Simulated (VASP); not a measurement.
# TiSb2 (I4/mcm) in VASP: notebook

TiSb2 is run at these levels: PBEsol; tasks: single point.

Everything below comes from runs of VASP 6.6.1. Logs are shortened: lines on timing, memory, paths and dates and some standing lists are left out, and cuts for length are marked.

## 1. The cell of the first run

It takes space group I4/mcm (No. 140, tetragonal). The conventional cell has a = 6.635 Å, b = 6.635 Å, c = 5.714 Å, α = 90.00°, β = 90.00°, γ = 90.00°. Within 3.8 Å of Ti (site symmetry 422) lie 2 Ti at 2.86 Å and 8 Sb at 2.89 Å. Within 3.8 Å of Sb (site symmetry m2m) lie 11 Sb at 2.87 to 3.56 Å and 4 Ti at 2.89 Å.

## 2. Single point, PBEsol

The input, INCAR:

```
SYSTEM = TiSb2
PREC = Accurate
ENCUT = 520
EDIFF = 1E-7
ISMEAR = 0
SIGMA = 0.1
LREAL = .FALSE.
LASPH = .TRUE.
NELM = 60
ALGO = Normal
ISIF = 2
LWAVE = .FALSE.
LCHARG = .TRUE.
GGA = PS
LELF = .TRUE.
LVHAR = .TRUE.
NBANDS = 31
```

The input, KPOINTS:

```
Automatic mesh
0
G
  8 8 8
  0 0 0
```

The input, POSCAR:

```
TiSb2
1.0
   -3.3175711963      3.3175711963      2.8569005014
    3.3175711963     -3.3175711963      2.8569005014
    3.3175711963      3.3175711963     -2.8569005014
Ti Sb
2 4
Direct
    0.2500000000      0.2500000000      0.0000000000
    0.7500000000      0.7500000000      0.0000000000
    0.6530229855      0.1530229855      0.8060459709
    0.1530229855      0.3469770145      0.5000000000
    0.3469770145      0.8469770145      0.1939540291
    0.8469770145      0.6530229855      0.5000000000
```

Potentials or basis: VASP PAW PBE potentials, release 64 (Ti_sv, Sb).

Command:

```console
$ cat potpaw_PBE.64/Ti_sv/POTCAR potpaw_PBE.64/Sb/POTCAR > POTCAR
$ mpirun -np 1 vasp_std > vasp.out
```

OUTCAR:

```text
SYSTEM = TiSb2
   PREC = Accurate
   ENCUT = 520
   EDIFF = 1E-7
   ISMEAR = 0
   LREAL = .FALSE.
   LASPH = .TRUE.
   NELM = 60
   ISIF = 2
   GGA = PS

 ion  position               nearest neighbor table
   1  0.250  0.250  0.000-   2 2.86   2 2.86   4 2.89   4 2.89   6 2.89   6 2.89   3 2.89   5 2.89
                             3 2.89   5 2.89
   2  0.750  0.750  0.000-   1 2.86   1 2.86   6 2.89   6 2.89   4 2.89   4 2.89   5 2.89   3 2.89
                             5 2.89   3 2.89
   3  0.653  0.153  0.806-   5 2.87   2 2.89   1 2.89   2 2.89   1 2.89   5 3.39   5 3.39   6 3.51
                             4 3.51   4 3.51   6 3.51   6 3.56   4 3.56   4 3.56   6 3.56
   4  0.153  0.347  0.500-   6 2.87   1 2.89   2 2.89   1 2.89   2 2.89   6 3.39   6 3.39   5 3.51
                             3 3.51   3 3.51   5 3.51   3 3.56   5 3.56   3 3.56   5 3.56
   5  0.347  0.847  0.194-   3 2.87   1 2.89   2 2.89   1 2.89   2 2.89   3 3.39   3 3.39   6 3.51
                             4 3.51   6 3.51   4 3.51   6 3.56   4 3.56   6 3.56   4 3.56
   6  0.847  0.653  0.500-   4 2.87   2 2.89   1 2.89   2 2.89   1 2.89   4 3.39   4 3.39   5 3.51
                             3 3.51   3 3.51   5 3.51   3 3.56   5 3.56   5 3.56   3 3.56

  LATTYP: Found a body centered tetragonal cell.
 ALAT       =     6.6351423926
 C/A-ratio  =     0.8611421827

  Lattice vectors:

 A1 = (  -3.3175711963,   3.3175711963,   2.8569005014)
 A2 = (   3.3175711963,  -3.3175711963,   2.8569005014)
 A3 = (   3.3175711963,   3.3175711963,  -2.8569005014)

Analysis of symmetry for initial positions (statically):
=====================================================================
 Subroutine PRICEL returns:
 Original cell was already a primitive cell.

 Routine SETGRP: Setting up the symmetry group for a
 body centered tetragonal supercell.

 Subroutine GETGRP returns: Found 16 space group operations
 (whereof  8 operations were pure point group operations)
 out of a pool of 16 trial point group operations.

The static configuration has the point symmetry C_4h.
 The point group associated with its full space group is D_4h.

Analysis of symmetry for dynamics (positions and initial velocities):
=====================================================================
 Subroutine PRICEL returns:
 Original cell was already a primitive cell.

 Routine SETGRP: Setting up the symmetry group for a
 body centered tetragonal supercell.

 Subroutine GETGRP returns: Found 16 space group operations
 (whereof  8 operations were pure point group operations)
 out of a pool of 16 trial point group operations.

The dynamic configuration has the point symmetry C_4h.
 The point group associated with its full space group is D_4h.

 Subroutine INISYM returns: Found 16 space group operations
 (whereof  8 operations are pure point group operations),
 and found     1 'primitive' translations

----------------------------------------------------------------------------------------

                                     Primitive cell

  volume of cell :     125.7754

  direct lattice vectors                    reciprocal lattice vectors
    -3.317571196  3.317571196  2.856900501     0.000000000  0.150712666  0.175014846
     3.317571196 -3.317571196  2.856900501     0.150712666  0.000000000  0.175014846
     3.317571196  3.317571196 -2.856900501     0.150712666  0.150712666  0.000000000

  length of vectors
     5.493126410  5.493126410  5.493126410     0.230964291  0.230964291  0.213139896

  position of ions in fractional coordinates (direct lattice)
     0.250000000  0.250000000  0.000000000
     0.750000000  0.750000000  0.000000000
     0.653022986  0.153022986  0.806045971
     0.153022986  0.346977014  0.500000000
     0.346977014  0.846977014  0.193954029
     0.846977014  0.653022986  0.500000000

  ion indices of the primitive-cell ions
   primitive index   ion index
                 1           1
                 2           2
                 3           3
                 4           4
                 5           5
                 6           6

----------------------------------------------------------------------------------------

 KPOINTS: Automatic mesh

Automatic generation of k-mesh.
 Grid dimensions read from file:
 generate k-points for:    8    8    8

 Generating k-lattice:

  Cartesian coordinates                     Fractional coordinates (reciprocal lattice)
     0.000000000  0.018839083  0.021876856     0.125000000 -0.000000000  0.000000000
     0.018839083  0.000000000  0.021876856    -0.000000000  0.125000000  0.000000000
     0.018839083  0.018839083  0.000000000     0.000000000  0.000000000  0.125000000

  Length of vectors
     0.028870536  0.028870536  0.026642487

  Shift w.r.t. Gamma in fractional coordinates (k-lattice)
     0.000000000  0.000000000  0.000000000

 Subroutine IBZKPT returns following result:
 ===========================================

 Found     59 irreducible k-points:

 Following reciprocal coordinates:
            Coordinates               Weight
  0.000000  0.000000  0.000000      1.000000
  0.125000 -0.000000  0.000000      8.000000
  0.250000 -0.000000  0.000000      8.000000
  0.375000 -0.000000  0.000000      8.000000
  0.500000 -0.000000  0.000000      4.000000
  0.125000  0.125000  0.000000      8.000000
[... 16 lines left out ...]
  0.250000  0.125000  0.125000     16.000000
  0.375000  0.125000  0.125000      8.000000
 [... further k-points ...]
   k-points           NKPTS =     59   k-points in BZ     NKDIM =     59   number of bands    NBANDS=     31
   number of dos      NEDOS =    301   number of ions     NIONS =      6
   total plane-waves  NPLWV =  74088
   dimension x,y,z NGX =    42 NGY =   42 NGZ =   42
   dimension x,y,z NGXF=    84 NGYF=   84 NGZF=   84
   ions per type =               2   4
   NGX,Y,Z   is equivalent  to a cutoff of  12.71, 12.71, 12.71 a.u.
   NGXF,Y,Z  is equivalent  to a cutoff of  25.42, 25.42, 25.42 a.u.
 SYSTEM =  TiSb2
   PREC   = accura    normal or accurate (medium, high low for compatibility)
   ISTART =      0    job   : 0-new  1-cont  2-samecut
   ICHARG =      2    charge: 1-file 2-atom 10-const
   ISPIN  =      1    spin polarized calculation?
   LNONCOLLINEAR =      F non collinear calculations
   LSORBIT =      F    spin-orbit coupling
   LASPH  =      T    aspherical Exc in radial PAW
   ENCUT  =  520.0 eV  38.22 Ry    6.18 a.u.  10.21 10.21 10.21*2*pi/ulx,y,z
   NELM   =     60;   NELMIN=  2; NELMDL= -5     # of ELM steps
   EDIFF  = 0.1E-06   stopping-criterion for ELM
   LREAL  =      F    real-space projection
   EDIFFG = 0.1E-05   stopping-criterion for IOM
   NSW    =      0    number of steps for IOM
   IBRION =     -1    ionic relax: 0-MD 1-quasi-New 2-CG
   NFREE  =      0    steps in history (QN), initial steepest desc. (CG)
   ISIF   =      2    stress and relaxation
   ISYM   =      2    0-nonsym 1-usesym 2-fastsym
   POTIM  = 0.5000    time-step for ionic-motion
   TEBEG  =    0.0;   TEEND  =   0.0 temperature during run
   PSTRESS=    0.0 pullay stress
   NELECT =      44.0000    total number of electrons
   NUPDOWN=      -1.0000    fix difference up-down
   EMIN   =  10.00;   EMAX   =-10.00  energy-range for DOS
   EFERMI =   0.00;   METHOD = LEGACY
   ISMEAR =     0;   SIGMA  =   0.10  broadening in eV -4-tet -1-fermi 0-gaus
   EFERMI_NEDOS =   21; number of points for ismear=-14 and -15
   IALGO  =     38    algorithm
   IMIX   =      4    mixing-type and parameters
     AMIX     =   0.40;   BMIX     =  1.00
     AMIX_MAG =   1.60;   BMIX_MAG =  1.00
  volume/ion in A,a.u.               =      20.96       141.46
  Fermi-wavevector in a.u.,A,eV,Ry     =   1.153525  2.179847 18.104198  1.330621
  Thomas-Fermi vector in A             =   2.290169
   LORBIT       =      0    0 simple, 1 ext, 2 COOP (PROOUT), +10 PAW based schemes
   GGA     = PS    functional components
   LHFCALC =     F    Hartree Fock is set to
   AEXX    =    0.0000 exact exchange contribution
   IVDW    =     0    specifies the selected vdW correction
   LEPSILON=     F    determine dielectric tensor
   LRPA    =     F    only Hartree local field effects (RPA)
 non-spin polarized calculation
 Gauss-broadening in eV      SIGMA  =   0.10
  energy-cutoff  :      520.00
  volume of cell :      125.78
 maximum number of plane-waves:      3442
 NGX is ok and might be reduce to    42
   NGX = 21   NGY = 21   NGZ = 21

 number of electron      44.0000005 magnetization

 Free energy of the ion-electron system (eV)
  ---------------------------------------------------
  ext. energy  EPLUGINS =         0.00000000
  ---------------------------------------------------
  free energy    TOTEN  =       -37.73987601 eV

  energy without entropy =      -37.73210928  energy(sigma->0) =      -37.73599265

 E-fermi :   9.9393     XC(G=0): -11.1909

 val. band max:        9.7758409710   @ k =  -0.2500  -0.2500   0.2500
 cond. band min:       9.9448484875   @ k =   0.3750   0.2500   0.1250
 fundamental gap:      0.1690075165
 Fermi energy:         9.9393495631

 k-point     1 :       0.0000    0.0000    0.0000
  band No.  band energies     occupation
      1     -46.7969      2.00000
      2     -46.7449      2.00000
      3     -23.3265      2.00000
      4     -23.2312      2.00000
      5     -23.2312      2.00000
      6     -23.1800      2.00000
[... 23 lines left out ...]
     30      12.4378      0.00000
     31      13.5547      0.00000

 k-point     2 :       0.1250   -0.0000    0.0000
  band No.  band energies     occupation
      1     -46.7950      2.00000
      2     -46.7469      2.00000
      3     -23.3105      2.00000
      4     -23.2293      2.00000
      5     -23.2293      2.00000
      6     -23.1820      2.00000
[... 23 lines left out ...]
     30      12.4053      0.00000
     31      13.2526      0.00000

 k-point     3 :       0.2500   -0.0000    0.0000
  band No.  band energies     occupation
      1     -46.7894      2.00000
      2     -46.7525      2.00000
      3     -23.2649      2.00000
      4     -23.2239      2.00000
      5     -23.2239      2.00000
      6     -23.1877      2.00000
[... 703 lines left out ...]
     30      12.4502      0.00000
     31      12.7090      0.00000

 k-point    24 :       0.3750    0.1250    0.1250
  band No.  band energies     occupation
      1     -46.7710      2.00000
      2     -46.7710      2.00000
      3     -23.2078      2.00000
      4     -23.2078      2.00000
      5     -23.2043      2.00000
      6     -23.2043      2.00000
[... 23 lines left out ...]
     30      12.2528      0.00000
     31      12.8653      0.00000

 [... further k-points ...]

------------------------ aborting loop because EDIFF is reached ----------------------------------------

  FORCE on cell =-STRESS in cart. coord.  units (eV):
  Direction    XX          YY          ZZ          XY          YZ          ZX
  --------------------------------------------------------------------------------------
  -------------------------------------------------------------------------------------
  Total        0.1201216      0.1201216      0.0328359      0.0000000     -0.0000000     -0.0000000
  in kB        1.5301570      1.5301570      0.4182770      0.0000000     -0.0000000     -0.0000000
  external PRESSURE =       1.1595303 kB  Pullay stress =       0.0000000 kB

 VOLUME and BASIS-vectors are now :
 -----------------------------------------------------------------------------
  energy-cutoff  :      520.00
  volume of cell :      125.78
      direct lattice vectors                 reciprocal lattice vectors
    -3.317571196  3.317571196  2.856900501     0.000000000  0.150712666  0.175014846
     3.317571196 -3.317571196  2.856900501     0.150712666  0.000000000  0.175014846
     3.317571196  3.317571196 -2.856900501     0.150712666  0.150712666  0.000000000

 POSITION                                       TOTAL-FORCE (eV/Angst)
 -----------------------------------------------------------------------------------
      0.00000      0.00000      1.42845        -0.000000     -0.000000      0.000000
      0.00000      0.00000      4.28535        -0.000000     -0.000000      0.000000
      1.01533      4.33290      0.00000         0.008655      0.008655      0.000000
      2.30224      1.01533      0.00000        -0.008655      0.008655      0.000000
      2.30224     -1.01533      2.85690        -0.008655     -0.008655     -0.000000
      1.01533      2.30224      2.85690         0.008655     -0.008655      0.000000
 -----------------------------------------------------------------------------------
    total drift:                               -0.000000      0.000000     -0.000000

  FREE ENERGIE OF THE ION-ELECTRON SYSTEM (eV)
  ---------------------------------------------------
  free  energy   TOTEN  =       -37.7398760110 eV

  energy  without entropy=      -37.7321092838  energy(sigma->0) =      -37.73599265
```

It took 4.1 min on 1 thread of Intel Xeon Platinum 8259CL at 2.50GHz (Skylake/Cascade Lake), shared host; peak memory 0.37 GiB.

Results:

```
Free energy            : -37.7399 eV
Pressure               : 0.1 GPa
Largest force          : 0.012 eV/Å
Band gap on the k mesh : zero (bands 22 and 23 overlap by 0.58 eV)
```

Forces in eV/Å, atoms in the order of the input:
```
Ti   0.000  0.000  0.000
Ti   0.000  0.000  0.000
Sb   0.009  0.009  0.000
Sb  -0.009  0.009  0.000
Sb  -0.009 -0.009  0.000
Sb   0.009 -0.009  0.000
```

Levels at points of the mesh, in eV from the Fermi level:
| k point | band 20 | band 21 | band 22 | band 23 | band 24 | band 25 |
| --- | --- | --- | --- | --- | --- | --- |
| (0.00, 0.00, 0.00) | -2.48 | -1.73 | -0.93 | 0.36 | 0.80 | 1.45 |
| (0.50, 0.00, 0.00) | -1.27 | -0.59 | -0.59 | 0.49 | 0.49 | 0.98 |
| (0.50, 0.50, 0.00) | -1.95 | -0.77 | -0.68 | 0.31 | 0.68 | 1.09 |
| (0.50, 0.50, 0.50) | -0.59 | -0.54 | 0.58 | 0.58 | 0.64 | 0.77 |

Caveat: the PAW data sets were made with another functional, which shifts forces and pressure a little; spin-orbit coupling is left out, which moves the levels of the heavy elements.

## 3. Single point, PBEsol (21.59 Å³/atom)

This run uses another cell than the first one, of 21.59 Å³/atom.

The input, INCAR:

```
SYSTEM = TiSb2
ALGO     = Normal         ! electronic algorithm
EDIFF    = 1E-7           ! SCF threshold, eV
ENCUT    = 520            ! plane-wave cutoff, eV
GGA      = PS             ! functional
ISIF     = 2              ! what is computed and relaxed
ISMEAR   = 0              ! smearing method
LASPH    = .True.         ! aspherical terms in the spheres
LCHARG   = .True.         ! write CHGCAR
LELF     = .True.         ! ELF
LREAL    = .False.        ! projectors in reciprocal space
LVHAR    = .True.       
LWAVE    = .False.        ! write WAVECAR
NBANDS   = 31             ! bands
NELM     = 80             ! most SCF steps
PREC     = Accurate       ! precision mode
SIGMA    = 0.1            ! smearing width, eV
```

The input, KPOINTS:

```
k-points
0
Gamma
  8 8 8
  0 0 0
```

The input, POSCAR:

```
TiSb2
1.0
   -3.3455848332      3.3455848332      2.8935350684
    3.3455848332     -3.3455848332      2.8935350684
    3.3455848332      3.3455848332     -2.8935350684
Ti Sb
2 4
Direct
    0.2500000000      0.2500000000      0.0000000000
    0.7500000000      0.7500000000      0.0000000000
    0.6528674502      0.1528674502      0.8057349005
    0.1528674502      0.3471325498      0.5000000000
    0.3471325498      0.8471325498      0.1942650995
    0.8471325498      0.6528674502      0.5000000000
```

Potentials or basis: VASP PAW PBE potentials, release 64 (Ti_sv, Sb).

Command:

```console
$ cat potpaw_PBE.64/Ti_sv/POTCAR potpaw_PBE.64/Sb/POTCAR > POTCAR
$ mpirun -np 1 vasp_std > vasp.out
```

Run time: 4.4 min. Hardware: 1 thread of Intel Xeon Platinum 8259CL at 2.50GHz (Skylake/Cascade Lake), shared host; peak memory 0.38 GiB.

The run converged. Its results:

* Free energy: -37.7095 eV
* Pressure: -2.6 GPa
* Largest force: 0.009 eV/Å
* Band gap on the k mesh: zero (bands 22 and 23 overlap by 0.56 eV)

Forces on the atoms (eV/Å):
```
Ti   0.000  0.000  0.000
Ti   0.000  0.000  0.000
Sb   0.007  0.007  0.000
Sb  -0.007  0.007  0.000
Sb  -0.007 -0.007  0.000
Sb   0.007 -0.007  0.000
```

Stress tensor (GPa, compression positive):
```
-2.58  0.00  0.00
 0.00 -2.58  0.00
 0.00  0.00 -2.73
```

Levels at points of the mesh, in eV from the Fermi level:
| k point | band 18 | band 19 | band 20 | band 21 | band 22 | band 23 | band 24 | band 25 | band 26 | band 27 |
| --- | --- | --- | --- | --- | --- | --- | --- | --- | --- | --- |
| (0.00, 0.00, 0.00) | -3.01 | -3.01 | -2.47 | -1.64 | -0.88 | 0.35 | 0.78 | 1.38 | 1.38 | 1.76 |
| (0.50, 0.00, 0.00) | -1.97 | -1.24 | -1.24 | -0.58 | -0.58 | 0.47 | 0.47 | 0.95 | 0.95 | 1.79 |
| (0.50, 0.50, 0.00) | -2.63 | -2.43 | -1.93 | -0.72 | -0.64 | 0.26 | 0.67 | 1.03 | 1.78 | 1.93 |
| (0.50, 0.50, 0.50) | -2.02 | -0.70 | -0.54 | -0.50 | 0.57 | 0.57 | 0.63 | 0.75 | 1.92 | 1.92 |

Caveat: the PAW data sets were made with another functional, which shifts forces and pressure a little; spin-orbit coupling is left out, which moves the levels of the heavy elements.

[end of part 1 of 2]

The gap in the log of VASP goes by the Fermi energy; the results here count the filled bands.